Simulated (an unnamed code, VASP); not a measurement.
# Al3Ga13O24 (Ga1.6Al0.4O3, monoclinic beta-Ga2O3 type) in two plane-wave programs, part 2 of 2

One calculation is typed for both programs; each brings its own data sets. How far apart do they land? The cell is invented: As first built, before any earlier steps moved the atoms or strained the cell (in the runner's words): 1x2x2 conventional cells of the Ga2O3 type (80 atoms: 48 O, 6 Al, 26 Ga); Ga/Al share their sites, the best of 600 random draws by like-pair counts in two shells; start lattice by linear mixing of the end members' cells; atoms moved at random by 0.02 A. It may not be a known or stable phase. The structure shown is the start of the unnamed-code relaxation below; VASP solves that cell, so the two are compared at the walk's first step.

VASP 6.6.1 and the unnamed code.

So far: Starting point; the unnamed code: relaxation, PBE.

## (3) VASP: single point, PBE, start cell

Level of this step: PBE; plane waves and PAW (O, Al, Ga_d); invented cell (VASP).

The same cell, functional and mesh now go to VASP, with its own data sets.

Lines of VASP's logs that name or quote its potential files are left out.

File INCAR:

```
SYSTEM = Al3Ga13O24
PREC = Accurate
ENCUT = 520
EDIFF = 1E-06
NELM = 120
ISMEAR = 0
SIGMA = 0.01
LREAL = Auto
ALGO = Normal
GGA = PE
NBANDS = 384
LORBIT = 11
LWAVE = .FALSE.
LCHARG = .FALSE.
ISIF = 2
ISYM = 0
LASPH = .TRUE.
GGA_COMPAT = .FALSE.
EFERMI = MIDGAP
KPAR = 4
```

File POSCAR:

```
Al3Ga13O24
1.0
   12.1302000000      0.0000000000      0.0000000000
    0.0000000000      6.0233600000      0.0000000000
   -2.7535200000      0.0000000000     11.1916100000
O Al Ga
48 6 26
Direct
    0.1651378855      0.9944781650      0.0562028162
    0.3346299123      0.2495949105      0.4426798289
    0.1731695994      0.9994753759      0.2814876501
    0.3283125373      0.2546751315      0.2186280616
    0.4952015068      0.0036856505      0.1268896968
    0.0040505903      0.2507238485      0.3721180420
    0.6632702487      0.2491134516      0.0546212743
    0.8350374016      0.9953580726      0.4450923504
    0.6705314967      0.2486651968      0.2843201291
    0.8270786311      0.0003984487      0.2162066048
    0.9997485323      0.2521350210      0.1261838109
    0.5004257593      0.0024404983      0.3691872751
    0.1644128195      0.0000066408      0.5562917221
    0.3356373730      0.2535959996      0.9435371676
    0.1746283788      0.0028057430      0.7817910024
    0.3266072333      0.2586264145      0.7185025211
    0.4973328156      0.0010957339      0.6264514221
    0.0013662254      0.2483165542      0.8714563856
    0.6672526398      0.2473038304      0.5552194903
    0.8337518259      0.0037852627      0.9491038376
    0.6712931380      0.2412938958      0.7819518371
    0.8263133971      0.0006640812      0.7182612689
    0.9954515120      0.2517531743      0.6280418992
    0.5071497112      0.9954576847      0.8741637709
    0.1640820675      0.4987747702      0.0512973558
    0.3374521400      0.7464936514      0.4447260046
    0.1734004282      0.5000531265      0.2814876501
    0.3271490363      0.7493824045      0.2183689389
    0.4951133087      0.4967825267      0.1262106167
    0.0026563246      0.7448998566      0.3712781271
    0.6655502800      0.7518561069      0.0578379697
    0.8344003298      0.5021117781      0.4440290539
    0.6722183471      0.7462446209      0.2818003844
    0.8271464156      0.4977122403      0.2168320733
    0.9969070173      0.7467260798      0.1299723632
    0.5036454015      0.5042534399      0.3741463471
    0.1631440428      0.5063286936      0.5549514324
    0.3355998872      0.7527360145      0.9453331558
    0.1758709186      0.5020453700      0.7829793926
    0.3268390443      0.7472573447      0.7187973848
    0.4946389700      0.4978782606      0.6298736285
    0.0070689056      0.7531178611      0.8731540860
    0.6649321230      0.7536325240      0.5579983577
    0.8368204415      0.4990238007      0.9457709838
    0.6755410858      0.7495816289      0.7779309679
    0.8262966504      0.4996712798      0.7194585944
    0.9981478529      0.7519723211      0.6284439862
    0.5002741572      0.5077398661      0.8651927649
    0.8394092364      0.2523342453      0.8426312211
    0.1580932682      0.7491831802      0.1587796573
    0.5905863427      0.7545124316      0.3981196629
    0.9085530275      0.5027426553      0.1029699927
    0.8414085715      0.7470083143      0.3423814804
    0.9072697364      0.4941428040      0.6046672463
    0.0901301107      0.9969850715      0.3960734872
    0.4116809302      0.2489640334      0.1037116197
    0.1595618491      0.2562523243      0.1550804576
    0.3422854392      0.0023076821      0.3449369662
    0.5911480399      0.2484493705      0.3983787855
    0.9083332528      0.9987946927      0.1016386382
    0.6600713394      0.9991765393      0.1572159859
    0.8414289930      0.2571986400      0.3458126221
    0.0889599388      0.9989109069      0.8955816009
    0.4104883778      0.2501261754      0.6014505509
    0.1611265607      0.2490968496      0.6574121150
    0.3409778008      0.9983630399      0.8431494664
    0.5883801925      0.2500099612      0.8991289010
    0.9106894390      0.0018428253      0.6022636600
    0.6596784495      0.0037852627      0.6572066039
    0.0916114723      0.4954377623      0.4018367331
    0.4079315281      0.7549938905      0.1021568836
    0.3399479676      0.4974300058      0.3439004754
    0.6590689238      0.4965999044      0.1579933539
    0.0917511578      0.5010824523      0.8993433474
    0.4095819452      0.7452817032      0.6024691711
    0.1583238926      0.7552927270      0.6539631027
    0.3457287724      0.5025268289      0.8458479164
    0.5928931937      0.7493325984      0.8975831002
    0.6619188305      0.4982269033      0.6599944065
    0.8449885172      0.7490835680      0.8431315959
```

File KPOINTS:

```
Points of the shifted mesh
12
Reciprocal
 0.2500000000  0.0000000000  0.2500000000 1
 0.2500000000  0.0000000000  0.7500000000 1
 0.2500000000  0.3333333333  0.2500000000 1
 0.2500000000  0.3333333333  0.7500000000 1
 0.2500000000  0.6666666667  0.2500000000 1
 0.2500000000  0.6666666667  0.7500000000 1
 0.7500000000  0.0000000000  0.2500000000 1
 0.7500000000  0.0000000000  0.7500000000 1
 0.7500000000  0.3333333333  0.2500000000 1
 0.7500000000  0.3333333333  0.7500000000 1
 0.7500000000  0.6666666667  0.2500000000 1
 0.7500000000  0.6666666667  0.7500000000 1
```

PAW data sets: O, Al and Ga_d (PBE family, release 64).

Run with:

```sh
mpirun -np 8 vasp_std
```

Numbers of over 12 decimals in the logs are rounded to 6 here.

Log:

```text
[banner, memory and clock lines left out]
running    8 mpi-ranks, on    1 nodes
[...]
|                                                                             |
|           W    W    AA    RRRRR   N    N  II  N    N   GGGG   !!!           |
|           W    W   A  A   R    R  NN   N  II  NN   N  G    G  !!!           |
|           W    W  A    A  R    R  N N  N  II  N N  N  G       !!!           |
|           W WW W  AAAAAA  RRRRR   N  N N  II  N  N N  G  GGG   !            |
|           WW  WW  A    A  R   R   N   NN  II  N   NN  G    G                |
|           W    W  A    A  R    R  N    N  II  N    N   GGGG   !!!           |
|                                                                             |
|     For optimal performance we recommend to set                             |
|       NCORE = 2 up to number-of-cores-per-socket                            |
|     NCORE specifies how many cores store one orbital (NPAR=cpu/NCORE).      |
|     This setting can greatly improve the performance of VASP for DFT.       |
|     The default, NCORE=1 might be grossly inefficient on modern             |
|     multi-core architectures or massively parallel machines. Do your        |
|     Unfortunately you need to use the default for GW and RPA                |
|     calculations (for HF NCORE is supported but not extensively tested      |
|     yet).                                                                   |
|                                                                             |

 LDA part: xc-table for (Slater+PW92), standard interpolation
 POSCAR, INCAR and KPOINTS ok, starting setup
[...]
entering main loop
       N       E                     dE             d eps       ncg     rms          rms(c)
DAV:   1     0.143499356399E+05    0.14350E+05   -0.21805E+05  9240   0.294E+03
DAV:   2     0.321041969105E+04   -0.11140E+05   -0.10473E+05  9216   0.886E+02
DAV:   3    -0.128753683681E+03   -0.33392E+04   -0.31506E+04 11776   0.343E+02
DAV:   4    -0.542969978845E+03   -0.41422E+03   -0.40703E+03 11512   0.129E+02
[...]
DAV:  18    -0.496282545011E+03   -0.35439E-05   -0.67767E-05 11400   0.316E-02    0.101E-02
DAV:  19    -0.496282542914E+03    0.20976E-05   -0.63195E-06  9272   0.380E-02    0.574E-03
DAV:  20    -0.496282543035E+03   -0.12142E-06   -0.56168E-06  9528   0.320E-02
   1 F= -.49628254E+03 E0= -.49628254E+03  d E =0.000000E+00
```

Parts of OUTCAR (step 3):

```text
  FREE ENERGIE OF THE ION-ELECTRON SYSTEM (eV)
  ---------------------------------------------------
  free  energy   TOTEN  =      -496.2825430351 eV

  energy  without entropy=     -496.2825430351  energy(sigma->0) =     -496.28254304

[... 1 further part left out ...]
```

The run ends at a pressure of 10.48 GPa, with forces up to 2.5 eV/Å.

## (4) Side by side

Known differences besides the potentials themselves: fixed occupations in the unnamed code, narrow Gaussian smearing in VASP; the cutoff is 420 eV in the unnamed code and 520 eV in VASP (PREC = Accurate, projectors in real space). Total energies have different zeros and are not compared.

Forces on 9 of the 80 atoms, those with the largest forces and the largest differences (eV/Å; atoms numbered as in POSCAR):

| atom | unnamed code x, y, z | VASP x, y, z |
| --- | --- | --- |
| O11 | -1.770, 1.086, -0.193 | -1.787, 1.118, -0.196 |
| O12 | 1.621, -1.435, 0.480 | 1.641, -1.458, 0.484 |
| O20 | -0.127, 0.456, -1.961 | -0.131, 0.493, -1.956 |
| O25 | 0.415, 1.206, 1.833 | 0.414, 1.243, 1.819 |
| O32 | 0.265, 0.934, 1.683 | 0.262, 0.971, 1.711 |
| O33 | -0.005, 0.242, 1.314 | -0.008, 0.245, 1.366 |
| O34 | 0.656, 0.585, -0.098 | 0.699, 0.611, -0.109 |
| O43 | -0.053, -0.398, -2.387 | -0.040, -0.398, -2.446 |
| O47 | -1.568, -1.813, -0.225 | -1.587, -1.841, -0.227 |

The forces differ by 16 meV/Å r.m.s., which is 2.4 % of the r.m.s. force of 0.682 eV/Å (both taken over all components).

## (5) What came out

```
r.m.s. force difference (single point, PBE, start cell) : 2.4 % of the r.m.s. force
```

**Reading.** The r.m.s. force difference is 2.4 % of the r.m.s. force (single point, PBE, start cell), within the 3 % picked in this series as the mark of a large difference. VASP runs on this material, other cells and data sets included, that failed, so that no pair exists: single point, PBE (timeout). Such differences can come from data sets, numerical settings and the points named under the comparisons, not from the functional's error against experiment.

[Lines on the potential files, build, host, timing and source positions are cut from VASP's logs without a mark.]

[Logs are printed without paths, hosts, clocks, repeated set-up lines and the standing remarks that a program may print on its own settings, such as how far it seeks lower states.]

[Hosts, paths, dates, database ids (printed as entryN), source tags and the programs' standing remarks are cut or masked in the printed files.]

[VASP runs that did not converge can be left out without a line of their own.]
